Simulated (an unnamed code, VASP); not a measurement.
**AlRu: VASP beside the unnamed code**

Aim: how closely do two programs agree when they are given the same cell, functional and k mesh? Of the first pair: The cell is taken from a series of runs on this material, whose earlier steps may have relaxed, scaled, displaced or heated it; both programs get it as it stands.

Program: the unnamed code. Level of theory: plane waves, with VASP 6.6.1 beside it; LDA. Results are calculated unless marked as measured.

### 1. The structure

The structure is cubic, space group Pm-3m (No. 221). Conventional cell: a = 2.954 Å, b = 2.954 Å, c = 2.954 Å, α = 90.00°, β = 90.00°, γ = 90.00°. Al has 8 Ru at 2.56 Å nearest. Nearest to Ru lie 8 Al at 2.56 Å. Farther neighbours are not listed.

As a file:

```cif
data_structure
_symmetry_space_group_name_H-M 'Pm-3m'
_symmetry_Int_Tables_number 221
_cell_length_a 2.9543
_cell_length_b 2.9543
_cell_length_c 2.9543
_cell_angle_alpha 90.000
_cell_angle_beta 90.000
_cell_angle_gamma 90.000
_cell_volume 25.78
loop_
_atom_site_label
_atom_site_type_symbol
_atom_site_symmetry_multiplicity
_atom_site_Wyckoff_symbol
_atom_site_fract_x
_atom_site_fract_y
_atom_site_fract_z
_atom_site_occupancy
Al1 Al 1 a 0.00000 0.00000 0.00000 1
Ru1 Ru 1 b 0.50000 0.50000 0.50000 1
```

### 2. The unnamed code: relaxation of cell and atoms, LDA

The unnamed code runs on its PAW soft_1 files.

The relaxed volume is the usual yardstick between codes: in a stiff, nearly cubic crystal its relative difference is about their pressure difference at one cell divided by the bulk modulus.

Input file input.yaml:

```yaml
crystal:
  lattice:
    - [2.9542653596, 0.0, 0.0]
    - [0.0, 2.9542653596, 0.0]
    - [0.0, 0.0, 2.9542653596]
  atoms:
    - { symbol: Al, position: [0.0, 0.0, 0.0] }
    - { symbol: Ru, position: [0.5, 0.5, 0.5] }
kpoints:
  mp_grid: { grid: [14, 14, 14] }
hamiltonian:
  xc: lda
  pseudopotentials: { kind: paw, paw: { folder: soft_1 }, xc_functional: pbe }
scf:
  occupations: { method: gaussian, width: 0.1 }
output:
  forces: true
  stress: true
  eigenvalues: true
  write_density: true
  write_potential: true
  elf: true
  volumetric_format: npy
relax:
  adjacent_minimum: "off"
  f_tol: 0.005
  max_steps: 80
  cell: { stress_tol: 0.05 }
```

Run with:

```
dft run input.yaml --threads 4 --pin off --max-ram 10240MiB --backend cpu --events-out ev --progress --plain --runs-dir out
```

Numbers of over 12 decimals in the logs are rounded to 6 here.

Output:

```text
Engine: dft, aarch64-unknown-linux-gnu
Pseudopotentials: kind: paw
Pseudopotential: Al, paw, valence charge 3, recommended cutoff 420 eV (normal), soft_1/Al.paw
Pseudopotential: Ru, paw, valence charge 16, recommended cutoff 420 eV (normal), soft_1/Ru.paw
Functional definition: SPW92
  exchange = slater_x
  correlation = pw_c
Crystal: 2 atoms, lattice volume = 25.784 Å³
Basis set: ecut = 420 eV, 485 PW (Γ)
Bands: 14, of which v1, the nominal top of the filled ones, is band 10 counted from 1 (9 counted from 0)
Symmetry: 48 space group operations
Space group: Pm-3m (ITA 221), of the structure as read, at distance tolerance 3.0e-5 Å
k-points: 120 of 2744
Non-local potential: Al, projectors of the file, l = 0: 2, l = 1: 2, l = 2: 1
Non-local potential: Ru, projectors of the file, l = 0: 3, l = 1: 2, l = 2: 2, l = 3: 1
PAW form: soft (Blöchl's): semilocal exchange-correlation on the pseudo side does not see the compensation charge
PAW frozen core: Al, regenerated for the run's functional, and the local potential with it (the file was generated under x = pbe(κ = 0.804, μ = 0.219515), c = pbe(β = 0.066725))
PAW frozen core: Ru, regenerated for the run's functional, and the local potential with it (the file was generated under x = pbe(κ = 0.804, μ = 0.219515), c = pbe(β = 0.066725))
PAW one-centre angular grid: Al, 110 points (default); XC on 64 Gauss nodes
PAW one-centre angular grid: Ru, 590 points (default); XC on 64 Gauss nodes
Initial density: superposition of atomic densities (chi_scale 0.1, normalization cell, long waves kept (reshape's long-wave potential 0.00 eV rms))
Initial wavefunctions: pseudopotential atomic-orbital guess
Functional: x = slater, c = lda
SCF iter   1: F=—  HF=-6273.557465 eV  |F-HF|=—  |Δ(HF+E_count)|=         —  Δρ=1.18e-1  dr2=4.20e0  ethr=3.10e-3  ⟨swp⟩=4.8  Hψ=8558  notcnv=0
preconditioner: auto → none  [metal: Δε(μ)=0.005 eV  Ē_g=9.043 eV  σ=0.100 eV  W_gap=0.03  n_scr=6 (ndim 8)  ℏωp=24.3 eV  f_vac=0.000  D(μ)=1.34/eV (n_scr^D=18)  sad-step TF]
SCF iter   2: F=—  HF=-6272.860095 eV  |F-HF|=—  |Δ(HF+E_count)|=   6.97e-1  Δρ=6.91e-2  dr2=1.52e0  ethr=3.10e-3  ⟨swp⟩=2.9  Hψ=3801  notcnv=0  defer=30
SCF iter   3: F=—  HF=-6272.499752 eV  |F-HF|=—  |Δ(HF+E_count)|=   3.60e-1  Δρ=4.30e-3  dr2=5.52e-3  ethr=3.10e-3  ⟨swp⟩=2.1  Hψ=2743  notcnv=0  defer=30
SCF iter   4: F=—  HF=-6272.498947 eV  |F-HF|=—  |Δ(HF+E_count)|=   8.05e-4  Δρ=5.12e-4  dr2=1.78e-5  ethr=2.91e-5  ⟨swp⟩=1.3  Hψ=2629  notcnv=0  defer=18
SCF iter   5: F=—  HF=-6272.498955 eV  |F-HF|=—  |Δ(HF+E_count)|=   8.22e-6  Δρ=7.70e-5  dr2=8.10e-7  ethr=9.36e-8  ⟨swp⟩=2.3  Hψ=2633  notcnv=0  defer=18
SCF iter   6: F=-6272.498955 eV  HF=-6272.498955 eV  |F-HF|=1.81e-8  |Δ(HF+E_count)|=   2.69e-7  Δρ=8.73e-6  dr2=2.01e-8  ethr=5.26e-10  ⟨swp⟩=9.1  Hψ=11337  notcnv=0
SCF 1 converged in 6 iterations: F = -6272.498955 eV  dr2 = 2.01e-8
  greatest PAW one-centre occupation: 1.000 electrons in one spin orbital (limit 2), on the Ru atom at site 1 (counted from 0), in its partial waves of l = 0
relax step   1: F+E_penalty+E_count = -6272.49895498 eV  Δ(F+E_penalty+E_count) = +0.000e0 eV  max|allowed force component| = 4.487e-30 eV/Å  Δτ_max = 0.0000 Å  P = -0.103 GPa  Ω = 25.784 Å³  (6 SCF iters, dr2 threshold 1.00e-7 eV, accepted)
[...]
relax step   2: F+E_penalty+E_count = -6272.49897065 eV  Δ(F+E_penalty+E_count) = -1.567e-5 eV  max|allowed force component| = 7.626e-30 eV/Å  Δτ_max = 0.0000 Å  P = +0.017 GPa  Ω = 25.771 Å³  energy of the carried Pulay correction = +1.210e-5 eV  (7 SCF iters, accepted)
[...]
relax step   3: F+E_penalty+E_count = -6272.49896311 eV  Δ(F+E_penalty+E_count) = +7.531e-6 eV  max|allowed force component| = 1.104e-29 eV/Å  Δτ_max = 0.0000 Å  P = +0.017 GPa  Ω = 25.771 Å³  stress off target by 1.66e-2 GPa  SCF on the basis re-selected at this cell (its energy is not comparable with the rows above)  (7 SCF iters)
basis re-selected at this cell: Δ(F+E_penalty+E_count) = +7.531e-6 eV, ΔP = -0.001 GPa vs the last step (what re-selecting the basis moved, of the pressure what is left beyond the Pulay correction that the steps carried, after the strain that the cell walked since its last selection, with what the two solves' SCF thresholds leave and, on support functions, any second-order correction that the steps lacked; it is no m [...]
SCF converged after 7 iterations
Free energy (F): -6272.498963 eV
Harris-Foulkes:  -6272.498963 eV  (|F-HF|=0.00e0)
Internal energy: -6272.489969 eV  (E = F + TS)
E sigma→0 (E₀):  -6272.494466 eV
Entropy (-TS):   -0.008994 eV (-4.497 meV/atom)
Fermi energy:    16.468605 eV
--- Per-component energies (eV) ---
  E_band       = -113.628306
  E_kinetic    = 490.269120
  E_local      = -1780.895463  (includes V_loc(G=0)·N_el)
  E_nonlocal   = 431.909466
  E_hartree    = 644.184847
  E_xc         = -209.096107
  E_vxc        = -247.420016  (∫ρ·V_xc dr)
  E_paw        = -3829.108793  (= ΣΔE_a)
  E_vpaw       = -295.861717  (= ΣTr[D̂ρ^β])
  E_aug_tail   = 0.000610  (compensation charges beyond the density's cutoff)
  E_ewald      = -2020.381051
  E_core_change = 0.627401  (= ΣΔE_core)
  E_smearing   = -0.008994  (= −TS)
  E_closure    = -0.000000  (closes the sum)
  Σ components = -6272.498963   (vs F -6272.498963, Δ=0.00e0)
--- Forces (eV/Å), atoms counted from 1 ---
  atom   1  Al     0.00000000    -0.00000000    -0.00000000
  atom   2  Ru     0.00000000    -0.00000000     0.00000000
  max |Σ_I F_I| component: 2.84e-29 eV/Å
--- Stress (GPa, compression-positive) ---
        0.016582      -0.000000       0.000000
       -0.000000       0.016582      -0.000000
        0.000000      -0.000000       0.016582
  P = ⅓ Tr σ = 0.0166 GPa (0.166 kbar)
--- Band table (eV; the first three rows and the last of 120) ---
  k-point 0: bands = [... 6 lower, 12.6734, 16.6701, 16.6701, 16.6701, 22.6816, 22.6816, 22.6816, 27.6833]
  k-point 1: bands = [... 6 lower, 12.7128, 16.5389, 16.5389, 16.6833, 22.2002, 22.8865, 22.8865, 27.4404]
  k-point 2: bands = [... 6 lower, 12.8128, 16.2052, 16.2052, 16.7203, 21.1734, 23.4409, 23.4409, 26.8126]
  k-point 119: bands = [... 6 lower, 11.6392, 18.1827, 18.1827, 19.1925, 20.6782, 20.6782, 20.6782, 25.4060]
--- Relaxed structure (2 steps of the walk, 2 accepted, 1 SCFs on fresh bases) ---
  F+E_penalty+E_count = -6272.49896311 eV   max|allowed force component| = 1.104e-29 eV/Å   (the final SCF, on the basis selected at the relaxed cell)
  cell:  # Å, volume = 25.7706 Å³
    - [2.953757, 0.0, 0]
    - [0.0, 2.953757, 0]
    - [0, 0, 2.953757]
  atoms:
    - { symbol: Al, position: [0, 0, 0] }
    - { symbol: Ru, position: [0.500000, 0.500000, 0.500000] }
```

It took 1.9 s on 4 threads of Arm Neoverse V2, shared host; peak memory 0.34 GiB.

### 3. VASP: relaxation of cell and atoms, LDA

The same cell, functional (in two slightly different forms), mesh and smearing now go to VASP, with its own data sets.

Lines of VASP's logs that name or quote its potential files are left out.

Input file INCAR:

```
SYSTEM = AlRu
PREC = Accurate
ENCUT = 500
EDIFF = 1E-07
NELM = 120
ISMEAR = 0
SIGMA = 0.1
LREAL = .FALSE.
ALGO = Normal
GGA = CA
NBANDS = 14
LASPH = .TRUE.
LORBIT = 11
LWAVE = .FALSE.
LCHARG = .FALSE.
ISIF = 3
IBRION = 2
NSW = 80
EDIFFG = -0.005
GGA_COMPAT = .FALSE.
NELMIN = 4
KPAR = 2
```

Input file POSCAR:

```
AlRu
1.0
    2.9542650000      0.0000000000      0.0000000000
    0.0000000000      2.9542650000      0.0000000000
    0.0000000000      0.0000000000      2.9542650000
Al Ru
1 1
Direct
    0.0000000000      0.0000000000      0.0000000000
    0.5000001692      0.5000001692      0.5000001692
```

Input file KPOINTS:

```
Automatic mesh
0
Gamma
14 14 14
0 0 0
```

PAW data sets: Al and Ru_pv (LDA family, release 64).

Run with:

```
mpirun -np 2 vasp_std
```

Output:

```text
[banner, memory and clock lines left out]
running    2 mpi-ranks, on    1 nodes
 distrk:  each k-point on    1 cores,    2 groups
 distr:  one band on    1 cores,    1 groups

 POSCAR found type information on POSCAR AlRu
 POSCAR found :  2 types and       2 ions
 LDA part: xc-table for (Slater(with rela. corr.)+CA(PZ))
 , standard interpolation
 POSCAR, INCAR and KPOINTS ok, starting setup
 FFT: planning ... GRIDC
 FFT: planning ... GRID_SOFT
 FFT: planning ... GRID
 WAVECAR not read
 entering main loop
       N       E                     dE             d eps       ncg     rms          rms(c)
DAV:   1     0.114138491390E+03    0.11414E+03   -0.91671E+03  3440   0.110E+03
DAV:   2    -0.150070981142E+02   -0.12915E+03   -0.12344E+03  3696   0.319E+02
DAV:   3    -0.168677898828E+02   -0.18607E+01   -0.18533E+01  4092   0.406E+01
DAV:   4    -0.168819738685E+02   -0.14184E-01   -0.14180E-01  4212   0.358E+00
DAV:   5    -0.168822101304E+02   -0.23626E-03   -0.23624E-03  4336   0.389E-01    0.134E+01
DAV:   6    -0.162757905200E+02    0.60642E+00   -0.25730E+00  3576   0.186E+01    0.247E+00
DAV:   7    -0.162016674848E+02    0.74123E-01   -0.20988E-01  3594   0.546E+00    0.230E+00
DAV:   8    -0.161814291857E+02    0.20238E-01   -0.21670E-02  4122   0.111E+00    0.207E-01
DAV:   9    -0.161812840740E+02    0.14511E-03   -0.71860E-04  4322   0.150E-01    0.132E-01
DAV:  10    -0.161812652844E+02    0.18790E-04   -0.40422E-05  4080   0.768E-02    0.146E-02
DAV:  11    -0.161812642855E+02    0.99885E-06   -0.41314E-06  4266   0.251E-02    0.653E-03
DAV:  12    -0.161812642042E+02    0.81365E-07   -0.90551E-08  3132   0.318E-03
   1 F= -.16181264E+02 E0= -.16176761E+02  d E =-.161813E+02
 curvature:   0.00 expect dE= 0.000E+00 dE for cont linesearch  0.000E+00
 trial: gam= 0.00000 g(F)=  0.000E+00 g(S)=  0.508E-03 ort = 0.000E+00 (trialstep = 0.100E+01)
 search vector abs. value=  0.508E-03
 bond charge predicted
       N       E                     dE             d eps       ncg     rms          rms(c)
DAV:   1    -0.161941423813E+02   -0.12878E-01   -0.17710E-01  3450   0.542E+00    0.102E+00
DAV:   2    -0.161825893339E+02    0.11553E-01   -0.63342E-02  3420   0.290E+00    0.384E-01
DAV:   3    -0.161810996446E+02    0.14897E-02   -0.37883E-03  3486   0.704E-01    0.773E-02
DAV:   4    -0.161810793249E+02    0.20320E-04   -0.33950E-04  3582   0.126E-01    0.187E-02
DAV:   5    -0.161810807765E+02   -0.14515E-05   -0.79675E-06  4456   0.271E-02    0.160E-02
DAV:   6    -0.161810824259E+02   -0.16495E-05   -0.14427E-06  4062   0.120E-02    0.231E-03
DAV:   7    -0.161810824486E+02   -0.22661E-07   -0.91788E-08  3304   0.292E-03
   2 F= -.16181082E+02 E0= -.16176541E+02  d E =0.181756E-03
 trial-energy change:    0.000182  1 .order    0.000179   -0.000508    0.000867
 step:   0.3671(harm=  0.3694)  dis= 0.00000  next Energy=   -16.181357 (dE=-0.930E-04)
 bond charge predicted
       N       E                     dE             d eps       ncg     rms          rms(c)
DAV:   1    -0.161865547831E+02   -0.54724E-02   -0.70778E-02  3438   0.342E+00    0.662E-01
DAV:   2    -0.161819170030E+02    0.46378E-02   -0.24779E-02  3420   0.182E+00    0.246E-01
DAV:   3    -0.161813645308E+02    0.55247E-03   -0.14195E-03  3402   0.434E-01    0.533E-02
DAV:   4    -0.161813552302E+02    0.93006E-05   -0.13633E-04  3534   0.827E-02    0.132E-02
DAV:   5    -0.161813559752E+02   -0.74506E-06   -0.28644E-06  4204   0.148E-02    0.104E-02
DAV:   6    -0.161813563742E+02   -0.39896E-06   -0.98513E-07  3996   0.941E-03    0.865E-04
DAV:   7    -0.161813563666E+02    0.75472E-08   -0.21626E-08  2508   0.140E-03
   3 F= -.16181356E+02 E0= -.16176839E+02  d E =-.921625E-04
 curvature:  -0.18 expect dE=-0.109E-08 dE for cont linesearch -0.109E-08
 trial: gam= 0.00000 g(F)=  0.626E-47 g(S)=  0.589E-08 ort =-0.173E-05 (trialstep = 0.873E+00)
 search vector abs. value=  0.599E-08
 reached required accuracy - stopping structural energy minimisation
```

From OUTCAR (step 3):

```text
ion  position               nearest neighbor table
   1  0.000  0.000  0.000-   2 2.56   2 2.56   2 2.56   2 2.56   2 2.56   2 2.56   2 2.56   2 2.56

  LATTYP: Found a simple cubic cell.
 ALAT       =     2.9542650000

 Subroutine GETGRP returns: Found 48 space group operations
 (whereof 48 operations were pure point group operations)

The static configuration has the point symmetry O_h .

 Found    120 irreducible k-points:

   k-points           NKPTS =    120   k-points in BZ     NKDIM =    120   number of bands    NBANDS=     14

   dimension x,y,z NGX =    24 NGY =   24 NGZ =   24
   dimension x,y,z NGXF=    48 NGYF=   48 NGZF=   48

   ENCUT  =  500.0 eV  36.75 Ry    6.06 a.u.   5.39  5.39  5.39*2*pi/ulx,y,z

   NELECT =      17.0000    total number of electrons

 k-points in reciprocal lattice and weights: Automatic mesh
   0.00000000  0.00000000  0.00000000       0.000
   0.07142857  0.00000000  0.00000000       0.002
   0.14285714  0.00000000  0.00000000       0.002
   0.21428571  0.00000000  0.00000000       0.002
   0.28571429  0.00000000  0.00000000       0.002
   0.35714286  0.00000000  0.00000000       0.002
   0.42857143  0.00000000  0.00000000       0.002
   0.50000000  0.00000000  0.00000000       0.001
   0.07142857  0.07142857  0.00000000       0.004
[...]
0.50000000  0.50000000  0.42857143       0.002
   0.50000000  0.50000000  0.50000000       0.000

 average (electrostatic) potential at core
       1 -66.2644       2 -67.9386

 E-fermi :  11.0221

 k-point     1 :       0.0000    0.0000    0.0000
  band No.  band energies     occupation
    ...
      2     -30.5545      2.00000
      3     -30.5545      2.00000
      4       1.1560      2.00000
      5       7.2358      2.00000
      6       7.2358      2.00000
      7      11.2222      0.00467
      8      11.2222      0.00467
      9      11.2222      0.00467
     10      17.2196      0.00000
     11      17.2196      0.00000
    ...

 k-point     2 :       0.0714    0.0000    0.0000
  band No.  band energies     occupation
    ...
      2     -30.5534      2.00000
      3     -30.5534      2.00000
      4       1.2574      2.00000
      5       7.2717      2.00000
      6       7.2752      2.00000
      7      11.0911      0.32976
      8      11.0911      0.32975
      9      11.2353      0.00258
     10      16.7394      0.00000
     11      17.4250      0.00000
    ...

 k-point     3 :       0.1429    0.0000    0.0000
  band No.  band energies     occupation
    ...
      4       1.5563      2.00000
      5       7.3651      2.00000
      6       7.3747      2.00000
      7      10.7576      1.99982
      8      10.7576      1.99982
      9      11.2720      0.00041
     10      15.7144      0.00000
     11      17.9813      0.00000
     12      17.9813      0.00000
     13      21.3993      0.00000
    ...

  Total       -0.0002852     -0.0002852     -0.0002852      0.0000000     -0.0000000     -0.0000000
  in kB       -0.0176841     -0.0176841     -0.0176841      0.0000000     -0.0000000     -0.0000000
  external PRESSURE =      -0.0176841 kB  Pullay stress =       0.0000000 kB

  energy-cutoff  :      500.00
  volume of cell :       25.84
      direct lattice vectors                 reciprocal lattice vectors
     2.956455666  0.000000000 -0.000000000     0.338242853 -0.000000000  0.000000000
     0.000000000  2.956455666  0.000000000    -0.000000000  0.338242853 -0.000000000
     0.000000000  0.000000000  2.956455666     0.000000000 -0.000000000  0.338242853

 POSITION                                       TOTAL-FORCE (eV/Angst)
 -----------------------------------------------------------------------------------
      0.00000      0.00000      0.00000         0.000000      0.000000      0.000000
      1.47823      1.47823      1.47823        -0.000000     -0.000000      0.000000
 -----------------------------------------------------------------------------------
    total drift:                               -0.000556     -0.000556     -0.000556

  FREE ENERGIE OF THE ION-ELECTRON SYSTEM (eV)
  ---------------------------------------------------
  free  energy   TOTEN  =       -16.1813563666 eV

  energy  without entropy=      -16.1723220893  energy(sigma->0) =      -16.17683923

 reached required accuracy - stopping structural energy minimisation

 total charge
# of ion       s       p       d       tot
------------------------------------------
    1        0.402   0.441   0.000   0.843
    2        0.352   6.261   6.249  12.862
--------------------------------------------------
tot          0.753   6.702   6.249  13.705

[... 3 further parts left out ...]
```

### 4. Differences

Known differences besides the potentials themselves: the two LDA forms differ slightly; the data sets hold 19 valence electrons in the unnamed code (on its PAW soft_1 files) and 17 in VASP; the cutoff is 420 eV in the unnamed code and 500 eV in VASP; VASP's log shows a relativistic correction to its local exchange, the unnamed code's none; the unnamed code adds a Pulay correction to the stress that steers its cell, VASP none. Total energies have different zeros and are not compared.

Compared:

```
                                         quantity  unnamed  VASP  difference
                                      volume (Å³)   25.77  25.84     -0.27 %
edge a after relaxation, in the typed setting (Å)   2.954  2.957     -0.09 %
```

### 5. The unnamed code: relaxation, LDA

This run makes the geometry at which the two programs are then compared.

The structure compared here is the end of the unnamed-code relaxation.

Input file input.yaml:

```yaml
crystal:
  lattice:
    - [2.8945655947, 0.0, 0.0]
    - [0.0, 2.8945655947, 0.0]
    - [0.0, 0.0, 2.9829340579]
  atoms:
    - { symbol: Al, position: [0.0, 0.0, 0.0] }
    - { symbol: Ru, position: [0.5, 0.5, 0.5] }
kpoints:
  mp_grid: { grid: [16, 16, 16] }
hamiltonian:
  xc: lda
  pseudopotentials: { kind: paw, paw: { folder: soft_1 }, xc_functional: pbe }
scf:
  occupations: { method: methfessel_paxton, width: 0.2 }
output:
  forces: true
  stress: true
  eigenvalues: true
relax:
  adjacent_minimum: "off"
  f_tol: 0.001
  max_steps: 60
  cell: { stress_tol: 0.01, fix: [a, b, gamma] }
```

Run with:

```
dft run input.yaml --threads 4 --pin off --max-ram 10240MiB --backend cpu --events-out ev --progress --plain --runs-dir out
```

Output:

```text
[...]
Crystal: 2 atoms, lattice volume = 24.993 Å³
Basis set: ecut = 420 eV, 469 PW (Γ)
Bands: 14, of which v1, the nominal top of the filled ones, is band 10 counted from 1 (9 counted from 0)
Symmetry: 16 space group operations
[...]
k-points: 405 of 4096
[...]
k-point 404: bands = [... 6 lower, 11.9626, 18.4821, 18.8184, 19.7402, 20.9606, 21.2385, 21.2385, 25.8004]
--- Relaxed structure (3 steps of the walk, 3 accepted, 1 SCFs on fresh bases) ---
[...]
cell:  # Å, volume = 25.2541 Å³
    - [2.8945655947, 0.0, 0.0]
    - [0.0, 2.8945655947, 0.0]
    - [0.0, 0.0, 3.014151]
  atoms:
    - { symbol: Al, position: [0, 0, 0.0] }
    - { symbol: Ru, position: [0.5, 0.5, 0.500000] }
[key lines of the parts left out:]
SCF converged after 5 iterations
Free energy (F): -6272.474227 eV
Fermi energy:    16.905782 eV
P = ⅓ Tr σ = 5.0735 GPa (50.735 kbar)
```

It took 6.1 s on 4 threads of Arm Neoverse V2, shared host; peak memory 0.43 GiB.

(Continued in part 2 of 2.)

[Lines on the potential files, build, host, timing and source positions are cut from VASP's logs without a mark.]

[Logs are printed without paths, hosts, clocks, repeated set-up lines and the standing remarks that a program may print on its own settings, such as how far it seeks lower states.]

[Hosts, paths, dates, database ids (printed as entryN), source tags and the programs' standing remarks are cut or masked in the printed files.]

[VASP runs that did not converge can be left out without a line of their own.]
